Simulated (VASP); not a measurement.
# Ti2CS (P6_3/mmc) in VASP: single point with r2SCAN

Aim: the single point of Ti2CS with r2SCAN.

Program: VASP 6.6.1. These are calculated values, not measurements. Logs are shortened: lines on timing, memory, paths and dates and some standing lists are left out, and cuts for length are marked.

### 1 The cell of the first run

The structure is hexagonal, space group P6_3/mmc (No. 194). The conventional cell has a = 3.203 Å, b = 3.203 Å, c = 11.220 Å, α = 90.00°, β = 90.00°, γ = 120.00°. Ti (site symmetry 3m) has 3 C at 2.16 Å and 3 S at 2.51 Å and 3 Ti at 2.89 Å within 2.9 Å. Within 2.9 Å of C (site symmetry -3m) lie 6 Ti at 2.16 Å. S (site symmetry -6m2) has 6 Ti at 2.51 Å and 6 S at 3.20 Å within 3.3 Å.

### 2 Single point, r2SCAN

POSCAR reads:

```
Ti2CS
1.0
    3.2029603250      0.0000000000      0.0000000000
   -1.6014801625      2.7738450087      0.0000000000
    0.0000000000      0.0000000000     11.2202712092
Ti C S
4 2 2
Direct
    0.3333333333      0.6666666667      0.0989200584
    0.6666666667      0.3333333333      0.5989200584
    0.3333333333      0.6666666667      0.4010799416
    0.6666666667      0.3333333333      0.9010799416
    0.0000000000      0.0000000000      0.0000000000
    0.0000000000      0.0000000000      0.5000000000
    0.6666666667      0.3333333333      0.2500000000
    0.3333333333      0.6666666667      0.7500000000
```

INCAR.step1 reads:

```
SYSTEM = Ti2CS
ALGO     = Normal         ! electronic algorithm
EDIFF    = 1E-4           ! SCF threshold, eV
ENCUT    = 520            ! plane-wave cutoff, eV
GGA      = PE             ! functional
ISMEAR   = 1              ! smearing method
LASPH    = .True.         ! aspherical terms in the spheres
LCHARG   = .False.        ! write CHGCAR
LREAL    = .False.        ! projectors in reciprocal space
LWAVE    = .True.         ! write WAVECAR
NBANDS   = 44             ! bands
NELM     = 80             ! most SCF steps
PREC     = Accurate       ! precision mode
SIGMA    = 0.0185         ! smearing width, eV
```

INCAR.step2 reads:

```
SYSTEM = Ti2CS
ALGO     = Normal         ! electronic algorithm
EDIFF    = 1E-7           ! SCF threshold, eV
ENCUT    = 520            ! plane-wave cutoff, eV
ISIF     = 2              ! what is computed and relaxed
ISMEAR   = 1              ! smearing method
ISTART   = 1            
LASPH    = .True.         ! aspherical terms in the spheres
LCHARG   = .False.        ! write CHGCAR
LMIXTAU  = .True.       
LREAL    = .False.        ! projectors in reciprocal space
LWAVE    = .False.        ! write WAVECAR
METAGGA  = R2SCAN         ! meta-GGA
NBANDS   = 44             ! bands
NELM     = 80             ! most SCF steps
PREC     = Accurate       ! precision mode
SIGMA    = 0.0185         ! smearing width, eV
```

KPOINTS reads:

```
k-points
0
Gamma
  9 9 3
  0 0 0
```

Potentials or basis: VASP PAW PBE potentials, release 64 (Ti_sv, C, S).

On the command line:

```bash
> cat potpaw_PBE.64/Ti_sv/POTCAR potpaw_PBE.64/C/POTCAR potpaw_PBE.64/S/POTCAR > POTCAR
> cp INCAR.step1 INCAR
> mpirun -np 1 vasp_std > vasp.out
> cp INCAR.step2 INCAR
> mpirun -np 1 vasp_std > vasp.out
```

OUTCAR:

```text
SYSTEM = Ti2CS
   EDIFF = 1E-7
   ENCUT = 520
   ISIF = 2
   ISMEAR = 1
   ISTART = 1
   LASPH = .True.
   LREAL = .False.
   METAGGA = R2SCAN
   NELM = 80
   PREC = Accurate

 ion  position               nearest neighbor table
   1  0.333  0.667  0.099-   5 2.16   5 2.16   5 2.16   7 2.51   7 2.51   7 2.51   4 2.89   4 2.89
                             4 2.89
   2  0.667  0.333  0.599-   6 2.16   6 2.16   6 2.16   8 2.51   8 2.51   8 2.51   3 2.89   3 2.89
                             3 2.89
   3  0.333  0.667  0.401-   6 2.16   6 2.16   6 2.16   7 2.51   7 2.51   7 2.51   2 2.89   2 2.89
                             2 2.89
   4  0.667  0.333  0.901-   5 2.16   5 2.16   5 2.16   8 2.51   8 2.51   8 2.51   1 2.89   1 2.89
                             1 2.89
   5  0.000  0.000  0.000-   1 2.16   4 2.16   1 2.16   4 2.16   4 2.16   1 2.16
   6  0.000  0.000  0.500-   2 2.16   3 2.16   3 2.16   2 2.16   2 2.16   3 2.16
   7  0.667  0.333  0.250-   1 2.51   3 2.51   1 2.51   3 2.51   1 2.51   3 2.51
   8  0.333  0.667  0.750-   2 2.51   4 2.51   2 2.51   4 2.51   2 2.51   4 2.51

  LATTYP: Found a hexagonal cell.
 ALAT       =     3.2029603250
 C/A-ratio  =     3.5030940351

  Lattice vectors:

 A1 = (   3.2029603250,   0.0000000000,   0.0000000000)
 A2 = (  -1.6014801625,   2.7738450087,   0.0000000000)
 A3 = (   0.0000000000,   0.0000000000,  11.2202712092)

Analysis of symmetry for initial positions (statically):
=====================================================================
 Subroutine PRICEL returns:
 Original cell was already a primitive cell.

 Routine SETGRP: Setting up the symmetry group for a
 hexagonal supercell.

 Subroutine GETGRP returns: Found 24 space group operations
 (whereof 12 operations were pure point group operations)
 out of a pool of 24 trial point group operations.

The static configuration has the point symmetry D_3d.
 The point group associated with its full space group is D_6h.

Analysis of symmetry for dynamics (positions and initial velocities):
=====================================================================
 Subroutine PRICEL returns:
 Original cell was already a primitive cell.

 Routine SETGRP: Setting up the symmetry group for a
 hexagonal supercell.

 Subroutine GETGRP returns: Found 24 space group operations
 (whereof 12 operations were pure point group operations)
 out of a pool of 24 trial point group operations.

The dynamic configuration has the point symmetry D_3d.
 The point group associated with its full space group is D_6h.

 Subroutine INISYM returns: Found 24 space group operations
 (whereof 12 operations are pure point group operations),
 and found     1 'primitive' translations

----------------------------------------------------------------------------------------

                                     Primitive cell

  volume of cell :      99.6867

  direct lattice vectors                    reciprocal lattice vectors
     3.202960325  0.000000000  0.000000000     0.312211173  0.180255205  0.000000000
    -1.601480162  2.773845009  0.000000000     0.000000000  0.360510410  0.000000000
     0.000000000  0.000000000 11.220271209     0.000000000  0.000000000  0.089124405

  length of vectors
     3.202960325  3.202960325 11.220271209     0.360510410  0.360510410  0.089124405

  position of ions in fractional coordinates (direct lattice)
     0.333333333  0.666666667  0.098920058
     0.666666667  0.333333333  0.598920058
     0.333333333  0.666666667  0.401079942
     0.666666667  0.333333333  0.901079942
     0.000000000  0.000000000  0.000000000
     0.000000000  0.000000000  0.500000000
     0.666666667  0.333333333  0.250000000
     0.333333333  0.666666667  0.750000000

  ion indices of the primitive-cell ions
   primitive index   ion index
                 1           1
                 2           2
                 3           3
                 4           4
                 5           5
                 6           6
                 7           7
                 8           8

----------------------------------------------------------------------------------------

 KPOINTS: k-points

Automatic generation of k-mesh.
 Grid dimensions read from file:
 generate k-points for:    9    9    3

 Generating k-lattice:

  Cartesian coordinates                     Fractional coordinates (reciprocal lattice)
     0.034690130  0.020028356  0.000000000     0.111111111  0.000000000  0.000000000
     0.000000000  0.040056712  0.000000000     0.000000000  0.111111111  0.000000000
     0.000000000  0.000000000  0.029708135     0.000000000  0.000000000  0.333333333

  Length of vectors
     0.040056712  0.040056712  0.029708135

  Shift w.r.t. Gamma in fractional coordinates (k-lattice)
     0.000000000  0.000000000  0.000000000

 Subroutine IBZKPT returns following result:
 ===========================================

 Found     24 irreducible k-points:

 Following reciprocal coordinates:
            Coordinates               Weight
  0.000000  0.000000  0.000000      1.000000
  0.111111 -0.000000  0.000000      6.000000
  0.222222 -0.000000  0.000000      6.000000
  0.333333 -0.000000  0.000000      6.000000
  0.444444 -0.000000  0.000000      6.000000
  0.111111  0.111111  0.000000      6.000000
[... 16 lines left out ...]
  0.333333  0.222222  0.333333     24.000000
  0.333333  0.333333  0.333333      4.000000
   k-points           NKPTS =     24   k-points in BZ     NKDIM =     24   number of bands    NBANDS=     44
   number of dos      NEDOS =    301   number of ions     NIONS =      8
   total plane-waves  NPLWV =  48384
   dimension x,y,z NGX =    24 NGY =   24 NGZ =   84
   dimension x,y,z NGXF=    48 NGYF=   48 NGZF=  168
   ions per type =               4   2   2
   NGX,Y,Z   is equivalent  to a cutoff of  12.46, 12.46, 12.45 a.u.
   NGXF,Y,Z  is equivalent  to a cutoff of  24.91, 24.91, 24.89 a.u.
 SYSTEM =  Ti2CS
   PREC   = accura    normal or accurate (medium, high low for compatibility)
   ISTART =      1    job   : 0-new  1-cont  2-samecut
   ICHARG =      0    charge: 1-file 2-atom 10-const
   ISPIN  =      1    spin polarized calculation?
   LNONCOLLINEAR =      F non collinear calculations
   LSORBIT =      F    spin-orbit coupling
   LASPH  =      T    aspherical Exc in radial PAW
   ENCUT  =  520.0 eV  38.22 Ry    6.18 a.u.   5.96  5.96 20.86*2*pi/ulx,y,z
   NELM   =     80;   NELMIN=  2; NELMDL=  0     # of ELM steps
   EDIFF  = 0.1E-06   stopping-criterion for ELM
   LREAL  =      F    real-space projection
   EDIFFG = 0.1E-05   stopping-criterion for IOM
   NSW    =      0    number of steps for IOM
   IBRION =     -1    ionic relax: 0-MD 1-quasi-New 2-CG
   NFREE  =      0    steps in history (QN), initial steepest desc. (CG)
   ISIF   =      2    stress and relaxation
   ISYM   =      2    0-nonsym 1-usesym 2-fastsym
   POTIM  = 0.5000    time-step for ionic-motion
   TEBEG  =    0.0;   TEEND  =   0.0 temperature during run
   PSTRESS=    0.0 pullay stress
   NELECT =      68.0000    total number of electrons
   NUPDOWN=      -1.0000    fix difference up-down
   EMIN   =  10.00;   EMAX   =-10.00  energy-range for DOS
   EFERMI =   0.00;   METHOD = LEGACY
   ISMEAR =     1;   SIGMA  =   0.02  broadening in eV -4-tet -1-fermi 0-gaus
   EFERMI_NEDOS =   21; number of points for ismear=-14 and -15
   IALGO  =     38    algorithm
   IMIX   =      4    mixing-type and parameters
     AMIX     =   0.40;   BMIX     =  1.00
     AMIX_MAG =   1.60;   BMIX_MAG =  1.00
  volume/ion in A,a.u.               =      12.46        84.09
  Fermi-wavevector in a.u.,A,eV,Ry     =   1.441115  2.723313 28.256765  2.076814
  Thomas-Fermi vector in A             =   2.559784
   LORBIT       =      0    0 simple, 1 ext, 2 COOP (PROOUT), +10 PAW based schemes
   METAGGA = R2SCAN    functional components
   LHFCALC =     F    Hartree Fock is set to
   AEXX    =    0.0000 exact exchange contribution
   IVDW    =     0    specifies the selected vdW correction
   LEPSILON=     F    determine dielectric tensor
   LRPA    =     F    only Hartree local field effects (RPA)
 non-spin polarized calculation
 Methfessel and Paxton  Order N= 1 SIGMA  =   0.02
  energy-cutoff  :      520.00
  volume of cell :       99.69
 maximum number of plane-waves:      2730
 NGX is ok and might be reduce to    24
   NGX = 11   NGY = 11   NGZ = 41

 number of electron      68.0000014 magnetization

 Free energy of the ion-electron system (eV)
  ---------------------------------------------------
  ext. energy  EPLUGINS =         0.00000000
  ---------------------------------------------------
  free energy    TOTEN  =       -99.13516198 eV

  energy without entropy =      -99.13514581  energy(sigma->0) =      -99.13515659

 E-fermi :  10.0815     XC(G=0): -12.9194

 val. band max:       10.0769568356   @ k =   0.0000   0.0000   0.3333
 cond. band min:      10.1508402782   @ k =   0.2222   0.2222   0.3333
 fundamental gap:      0.0738834426
 Fermi energy:        10.0814694899

 k-point     1 :       0.0000    0.0000    0.0000
  band No.  band energies     occupation
      1     -49.5661      2.00000
      2     -49.5622      2.00000
      3     -49.4937      2.00000
      4     -49.4898      2.00000
      5     -25.0487      2.00000
      6     -24.9871      2.00000
[... 36 lines left out ...]
     43      12.2492      0.00000
     44      12.3877      0.00000

 k-point     2 :       0.1111   -0.0000    0.0000
  band No.  band energies     occupation
      1     -49.5607      2.00000
      2     -49.5569      2.00000
      3     -49.4922      2.00000
      4     -49.4884      2.00000
      5     -25.0371      2.00000
      6     -24.9785      2.00000
[... 36 lines left out ...]
     43      12.3180      0.00000
     44      12.3183      0.00000

 k-point     3 :       0.2222   -0.0000    0.0000
  band No.  band energies     occupation
      1     -49.5467      2.00000
      2     -49.5429      2.00000
      3     -49.4891      2.00000
      4     -49.4853      2.00000
      5     -25.0098      2.00000
      6     -24.9600      2.00000
[... 976 lines left out ...]
     43      12.7526      0.00000
     44      13.0326      0.00000

 k-point    24 :       0.3333    0.3333    0.3333
  band No.  band energies     occupation
      1     -49.4971      2.00000
      2     -49.4971      2.00000
      3     -49.4936      2.00000
      4     -49.4936      2.00000
      5     -24.9241      2.00000
      6     -24.9241      2.00000
[... 36 lines left out ...]
     43      12.6674      0.00000
     44      12.8901      0.00000

------------------------ aborting loop because EDIFF is reached ----------------------------------------

  FORCE on cell =-STRESS in cart. coord.  units (eV):
  Direction    XX          YY          ZZ          XY          YZ          ZX
  --------------------------------------------------------------------------------------
  -------------------------------------------------------------------------------------
  Total        0.3545987      0.3545987      0.3943881      0.0000000      0.0000000      0.0000000
  in kB        5.6991568      5.6991568      6.3386580      0.0000000      0.0000000      0.0000000
  external PRESSURE =       5.9123239 kB  Pullay stress =       0.0000000 kB

 VOLUME and BASIS-vectors are now :
 -----------------------------------------------------------------------------
  energy-cutoff  :      520.00
  volume of cell :       99.69
      direct lattice vectors                 reciprocal lattice vectors
     3.202960325  0.000000000  0.000000000     0.312211173  0.180255205  0.000000000
    -1.601480162  2.773845009  0.000000000     0.000000000  0.360510410  0.000000000
     0.000000000  0.000000000 11.220271209     0.000000000  0.000000000  0.089124405

 POSITION                                       TOTAL-FORCE (eV/Angst)
 -----------------------------------------------------------------------------------
     -0.00000      1.84923      1.10991         0.000000      0.000000      0.049588
      1.60148      0.92462      6.72005         0.000000      0.000000      0.049588
     -0.00000      1.84923      4.50023         0.000000     -0.000000     -0.049588
      1.60148      0.92462     10.11036        -0.000000     -0.000000     -0.049588
      0.00000      0.00000      0.00000        -0.000000      0.000000     -0.000000
      0.00000      0.00000      5.61014        -0.000000      0.000000     -0.000000
      1.60148      0.92462      2.80507         0.000000     -0.000000      0.000000
     -0.00000      1.84923      8.41520        -0.000000      0.000000      0.000000
 -----------------------------------------------------------------------------------
    total drift:                               -0.000000      0.000000      0.000000

  FREE ENERGIE OF THE ION-ELECTRON SYSTEM (eV)
  ---------------------------------------------------
  free  energy   TOTEN  =       -99.1351619795 eV

  energy  without entropy=      -99.1351458067  energy(sigma->0) =      -99.13515659
```

Wall time 5.5 min (1 thread of Intel Xeon Platinum 8488C (Sapphire Rapids), shared host); peak memory 0.27 GiB.

What came out:

* Free energy: -99.1352 eV
* Pressure: 0.6 GPa
* Largest force: 0.050 eV/Å
* Band gap on the k mesh: zero (band 34 reaches 10.74 eV, above the bottom of band 35 at 10.01 eV)

Forces in eV/Å, atoms in the order of the input:
```
Ti   0.000  0.000  0.050
Ti   0.000  0.000  0.050
Ti   0.000  0.000 -0.050
Ti   0.000  0.000 -0.050
C    0.000  0.000  0.000
C    0.000  0.000  0.000
S    0.000  0.000  0.000
S    0.000  0.000  0.000
```

Caveat: the PAW data sets were made with another functional, which shifts forces and pressure a little.
